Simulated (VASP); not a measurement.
# B2Ru in VASP: work function with PBE

Aim: the work function of B2Ru with PBE.

Everything below comes from runs of VASP 6.6.1. Logs are shortened: lines on timing, memory, paths and dates and some standing lists are left out, and cuts for length are marked.

## (1) The undisturbed slab

The cell holds a slab with vacuum, 12 atoms: a = 2.905 Å, b = 2.905 Å, c = 28.525 Å, α = 90.00°, β = 90.00°, γ = 120.00°.

## (2) Work function, PBE (the (0 0 1) slab of B3Ru2, cut from the database cell, not relaxed)

File INCAR:

```
SYSTEM = B2Ru
  PREC = Accurate
  ENCUT = 520
  EDIFF = 1E-6
  ISMEAR = 0
  SIGMA = 0.05
  LREAL = .FALSE.
  LASPH = .TRUE.
  NELM = 100
  ALGO = Normal
  ISIF = 2
  LWAVE = .FALSE.
  LCHARG = .TRUE.
  LDIPOL = .TRUE.
  IDIPOL = 3
  DIPOL = 0.5 0.5 0.500
  GGA = PE
  LELF = .TRUE.
  LVHAR = .TRUE.
  LVACPOTAV = .TRUE.
```

File KPOINTS:

```
regular mesh
0
G
  10 10 1
  0 0 0
```

File POSCAR:

```
B2Ru
1.0
    2.9050998265      0.0000000000      0.0000000000
   -1.4525499133      2.5158902503      0.0000000000
    0.0000000000      0.0000000000     28.5248750000
B Ru
8 4
Direct
    0.3333333333      0.6666666666      0.2629284090
    0.6666666667      0.3333333334      0.2879022257
    0.6666666667      0.3333333334      0.3877076587
    0.6666666667      0.3333333334      0.4875130916
    0.3333333333      0.6666666666      0.5124869084
    0.3333333333      0.6666666666      0.6122923413
    0.3333333333      0.6666666666      0.7120977743
    0.6666666667      0.3333333334      0.7370715910
    0.3333333333      0.6666666666      0.3382316531
    0.3333333333      0.6666666666      0.4371836643
    0.6666666667      0.3333333334      0.5628163357
    0.6666666667      0.3333333334      0.6617683469
```

Potentials or basis: VASP PAW PBE potentials, release 64 (B, Ru_pv).

Started as:

```
$ cat potpaw_PBE.64/B/POTCAR potpaw_PBE.64/Ru_pv/POTCAR > POTCAR
$ mpirun -np 1 vasp_std > vasp.out
```

OUTCAR:

```text
SYSTEM = B2Ru
   PREC = Accurate
   ENCUT = 520
   EDIFF = 1E-6
   ISMEAR = 0
   LREAL = .FALSE.
   LASPH = .TRUE.
   NELM = 100
   ISIF = 2
   GGA = PE

 ion  position               nearest neighbor table
   1  0.333  0.667  0.263-   2 1.82   2 1.82   2 1.82   9 2.15
   2  0.667  0.333  0.288-   1 1.82   1 1.82   1 1.82   9 2.21   9 2.21   9 2.21
   3  0.667  0.333  0.388-   9 2.19  10 2.19   9 2.19  10 2.19   9 2.19  10 2.19
   4  0.667  0.333  0.488-   5 1.82   5 1.82   5 1.82  11 2.15  10 2.21  10 2.21  10 2.21
   5  0.333  0.667  0.512-   4 1.82   4 1.82   4 1.82  10 2.15  11 2.21  11 2.21  11 2.21
   6  0.333  0.667  0.612-  11 2.19  12 2.19  11 2.19  12 2.19  11 2.19  12 2.19
   7  0.333  0.667  0.712-   8 1.82   8 1.82   8 1.82  12 2.21  12 2.21  12 2.21
   8  0.667  0.333  0.737-   7 1.82   7 1.82   7 1.82  12 2.15
   9  0.333  0.667  0.338-   1 2.15   3 2.19   3 2.19   3 2.19   2 2.21   2 2.21   2 2.21  10 2.82

  10  0.333  0.667  0.437-   5 2.15   3 2.19   3 2.19   3 2.19   4 2.21   4 2.21   4 2.21   9 2.82

  11  0.667  0.333  0.563-   4 2.15   6 2.19   6 2.19   6 2.19   5 2.21   5 2.21   5 2.21  12 2.82

  12  0.667  0.333  0.662-   8 2.15   6 2.19   6 2.19   6 2.19   7 2.21   7 2.21   7 2.21  11 2.82

  LATTYP: Found a hexagonal cell.
 ALAT       =     2.9050998265
 C/A-ratio  =     9.8188966657

  Lattice vectors:

 A1 = (   2.9050998265,   0.0000000000,   0.0000000000)
 A2 = (  -1.4525499133,   2.5158902503,   0.0000000000)
 A3 = (   0.0000000000,   0.0000000000,  28.5248750000)

Analysis of symmetry for initial positions (statically):
=====================================================================
 Subroutine PRICEL returns:
 Original cell was already a primitive cell.

 Routine SETGRP: Setting up the symmetry group for a
 hexagonal supercell.

 Subroutine GETGRP returns: Found 12 space group operations
 (whereof 12 operations were pure point group operations)
 out of a pool of 24 trial point group operations.

The static configuration has the point symmetry D_3d.

Analysis of symmetry for dynamics (positions and initial velocities):
=====================================================================
 Subroutine PRICEL returns:
 Original cell was already a primitive cell.

 Routine SETGRP: Setting up the symmetry group for a
 hexagonal supercell.

 Subroutine GETGRP returns: Found 12 space group operations
 (whereof 12 operations were pure point group operations)
 out of a pool of 24 trial point group operations.

The dynamic configuration has the point symmetry D_3d.

 Subroutine INISYM returns: Found 12 space group operations
 (whereof 12 operations are pure point group operations),
 and found     1 'primitive' translations

----------------------------------------------------------------------------------------

                                     Primitive cell

  volume of cell :     208.4858

  direct lattice vectors                    reciprocal lattice vectors
     2.905099826  0.000000000  0.000000000     0.344222250  0.198736809  0.000000000
    -1.452549913  2.515890250  0.000000000     0.000000000  0.397473618  0.000000000
     0.000000000  0.000000000 28.524875000     0.000000000  0.000000000  0.035057121

  length of vectors
     2.905099826  2.905099827 28.524875000     0.397473618  0.397473618  0.035057121

  position of ions in fractional coordinates (direct lattice)
     0.333333333  0.666666667  0.262928409
     0.666666667  0.333333333  0.287902226
     0.666666667  0.333333333  0.387707659
     0.666666667  0.333333333  0.487513092
     0.333333333  0.666666667  0.512486908
     0.333333333  0.666666667  0.612292341
     0.333333333  0.666666667  0.712097774
     0.666666667  0.333333333  0.737071591
     0.333333333  0.666666667  0.338231653
     0.333333333  0.666666667  0.437183664
     0.666666667  0.333333333  0.562816336
     0.666666667  0.333333333  0.661768347

  ion indices of the primitive-cell ions
   primitive index   ion index
                 1           1
                 2           2
                 3           3
                 4           4
                 5           5
                 6           6
[... 23 lines left out ...]
     0.039747362  0.039747362  0.035057121

  Shift w.r.t. Gamma in fractional coordinates (k-lattice)
     0.000000000  0.000000000  0.000000000

 Subroutine IBZKPT returns following result:
 ===========================================

 Found     14 irreducible k-points:

 Following reciprocal coordinates:
            Coordinates               Weight
  0.000000  0.000000  0.000000      1.000000
  0.100000 -0.000000  0.000000      6.000000
  0.200000 -0.000000  0.000000      6.000000
  0.300000  0.000000  0.000000      6.000000
  0.400000  0.000000  0.000000      6.000000
  0.500000  0.000000  0.000000      3.000000
  0.100000  0.100000  0.000000      6.000000
  0.200000  0.100000  0.000000     12.000000
  0.300000  0.100000  0.000000     12.000000
  0.400000  0.100000  0.000000     12.000000
  0.200000  0.200000  0.000000      6.000000
  0.300000  0.200000  0.000000     12.000000
  0.400000  0.200000  0.000000      6.000000
  0.300000  0.300000  0.000000      6.000000
   k-points           NKPTS =     14   k-points in BZ     NKDIM =     14   number of bands    NBANDS=     48
   number of dos      NEDOS =    301   number of ions     NIONS =     12
   total plane-waves  NPLWV = 124416
   dimension x,y,z NGX =    24 NGY =   24 NGZ =  216
   dimension x,y,z NGXF=    48 NGYF=   48 NGZF=  432
   ions per type =               8   4
   NGX,Y,Z   is equivalent  to a cutoff of  13.73, 13.73, 12.59 a.u.
   NGXF,Y,Z  is equivalent  to a cutoff of  27.47, 27.47, 25.18 a.u.
 SYSTEM =  B2Ru
   PREC   = accura    normal or accurate (medium, high low for compatibility)
   ISTART =      0    job   : 0-new  1-cont  2-samecut
   ICHARG =      2    charge: 1-file 2-atom 10-const
   ISPIN  =      1    spin polarized calculation?
   LNONCOLLINEAR =      F non collinear calculations
   LSORBIT =      F    spin-orbit coupling
   LASPH  =      T    aspherical Exc in radial PAW
   ENCUT  =  520.0 eV  38.22 Ry    6.18 a.u.   5.40  5.40 53.04*2*pi/ulx,y,z
   NELM   =    100;   NELMIN=  2; NELMDL= -5     # of ELM steps
   EDIFF  = 0.1E-05   stopping-criterion for ELM
   LREAL  =      F    real-space projection
   EDIFFG = 0.1E-04   stopping-criterion for IOM
   NSW    =      0    number of steps for IOM
   IBRION =     -1    ionic relax: 0-MD 1-quasi-New 2-CG
   NFREE  =      0    steps in history (QN), initial steepest desc. (CG)
   ISIF   =      2    stress and relaxation
   ISYM   =      2    0-nonsym 1-usesym 2-fastsym
   POTIM  = 0.5000    time-step for ionic-motion
   TEBEG  =    0.0;   TEEND  =   0.0 temperature during run
   PSTRESS=    0.0 pullay stress
   NELECT =      80.0000    total number of electrons
   NUPDOWN=      -1.0000    fix difference up-down
   EMIN   =  10.00;   EMAX   =-10.00  energy-range for DOS
   EFERMI =   0.00;   METHOD = LEGACY
   ISMEAR =     0;   SIGMA  =   0.05  broadening in eV -4-tet -1-fermi 0-gaus
   EFERMI_NEDOS =   21; number of points for ismear=-14 and -15
   IALGO  =     38    algorithm
   IMIX   =      4    mixing-type and parameters
     AMIX     =   0.40;   BMIX     =  1.00
     AMIX_MAG =   1.60;   BMIX_MAG =  1.00
  volume/ion in A,a.u.               =      17.37       117.24
  Fermi-wavevector in a.u.,A,eV,Ry     =   1.189632  2.248079 19.255297  1.415224
  Thomas-Fermi vector in A             =   2.325735
   LORBIT       =      0    0 simple, 1 ext, 2 COOP (PROOUT), +10 PAW based schemes
   GGA     = PE    functional components
   LHFCALC =     F    Hartree Fock is set to
   AEXX    =    0.0000 exact exchange contribution
   IVDW    =     0    specifies the selected vdW correction
   LEPSILON=     F    determine dielectric tensor
   LRPA    =     F    only Hartree local field effects (RPA)
 non-spin polarized calculation
 Gauss-broadening in eV      SIGMA  =   0.05
  energy-cutoff  :      520.00
  volume of cell :      208.49
 maximum number of plane-waves:      5699
 NGX is ok and might be reduce to    24
   NGX = 11   NGY = 11   NGZ =107

 dipolmoment           0.000000      0.000000     -0.000000 electrons x Angstroem

 number of electron      79.9999990 magnetization

 dipolmoment           0.000000      0.000000      0.000000 electrons x Angstroem

 Free energy of the ion-electron system (eV)
  ---------------------------------------------------
  ext. energy  EPLUGINS =         0.00000000
  ---------------------------------------------------
  free energy    TOTEN  =       -89.06409586 eV

  energy without entropy =      -89.04909358  energy(sigma->0) =      -89.05659472

 E-fermi :   2.8164     XC(G=0):  -7.5080

 val. band max:        2.7975220946   @ k =   0.3000   0.1000   0.0000
 cond. band min:       2.8467839347   @ k =   0.5000   0.0000   0.0000
 fundamental gap:      0.0492618400
 Fermi energy:         2.8164019217

 k-point     1 :       0.0000    0.0000    0.0000
  band No.  band energies     occupation
      1     -40.8489      2.00000
      2     -40.8415      2.00000
      3     -40.6568      2.00000
      4     -40.6512      2.00000
      5     -40.2557      2.00000
      6     -40.2557      2.00000
[... 703 lines left out ...]
     47       5.1919      0.00000
     48       5.9012      0.00000

------------------------ aborting loop because EDIFF is reached ----------------------------------------

  FORCE on cell =-STRESS in cart. coord.  units (eV):
  Direction    XX          YY          ZZ          XY          YZ          ZX
  --------------------------------------------------------------------------------------
  -------------------------------------------------------------------------------------
  Total       -2.3579137     -2.3579137      1.1330135      0.0000000      0.0000000      0.0000000
  in kB      -18.1201585    -18.1201585      8.7070127      0.0000000      0.0000000      0.0000000
  external PRESSURE =      -9.1777681 kB  Pullay stress =       0.0000000 kB

 VOLUME and BASIS-vectors are now :
 -----------------------------------------------------------------------------
  energy-cutoff  :      520.00
  volume of cell :      208.49
      direct lattice vectors                 reciprocal lattice vectors
     2.905099826  0.000000000  0.000000000     0.344222250  0.198736809  0.000000000
    -1.452549913  2.515890250  0.000000000     0.000000000  0.397473618  0.000000000
     0.000000000  0.000000000 28.524875000     0.000000000  0.000000000  0.035057121

 POSITION                                       TOTAL-FORCE (eV/Angst)
 -----------------------------------------------------------------------------------
     -0.00000      1.67726      7.50000         0.000000      0.000000      1.433648
      1.45255      0.83863      8.21238         0.000000      0.000000     -1.685187
      1.45255      0.83863     11.05931        -0.000000      0.000000     -0.115480
      1.45255      0.83863     13.90625         0.000000      0.000000     -0.668331
     -0.00000      1.67726     14.61863         0.000000      0.000000      0.668331
     -0.00000      1.67726     17.46556         0.000000      0.000000      0.115480
     -0.00000      1.67726     20.31250         0.000000     -0.000000      1.685187
      1.45255      0.83863     21.02487         0.000000      0.000000     -1.433648
     -0.00000      1.67726      9.64802        -0.000000      0.000000      0.043120
     -0.00000      1.67726     12.47061        -0.000000      0.000000      0.173231
      1.45255      0.83863     16.05427         0.000000     -0.000000     -0.173231
      1.45255      0.83863     18.87686        -0.000000     -0.000000     -0.043120
 -----------------------------------------------------------------------------------
    total drift:                               -0.000000      0.000000     -0.000000

  FREE ENERGIE OF THE ION-ELECTRON SYSTEM (eV)
  ---------------------------------------------------
  free  energy   TOTEN  =       -89.0640958558 eV

  energy  without entropy=      -89.0490935844  energy(sigma->0) =      -89.05659472

 vacuum level on the upper side and lower side of the slab         8.035         8.035
```

Run time: 3.7 min. Hardware: 1 thread of AMD EPYC 9R45 (Zen 5), shared host; peak memory 0.37 GiB.

Results:

* Free energy: -89.0641 eV
* Largest force: 1.685 eV/Å
* Band gap on the k mesh: none (metal or under the smearing width)
* Work function of the upper face: 5.22 eV
* Work function of the lower face: 5.22 eV

Forces on the atoms (eV/Å):
```
B    0.000  0.000  1.434
B    0.000  0.000 -1.685
B    0.000  0.000 -0.115
B    0.000  0.000 -0.668
B    0.000  0.000  0.668
B    0.000  0.000  0.115
B    0.000  0.000  1.685
B    0.000  0.000 -1.434
Ru   0.000  0.000  0.043
Ru   0.000  0.000  0.173
Ru   0.000  0.000 -0.173
Ru   0.000  0.000 -0.043
```
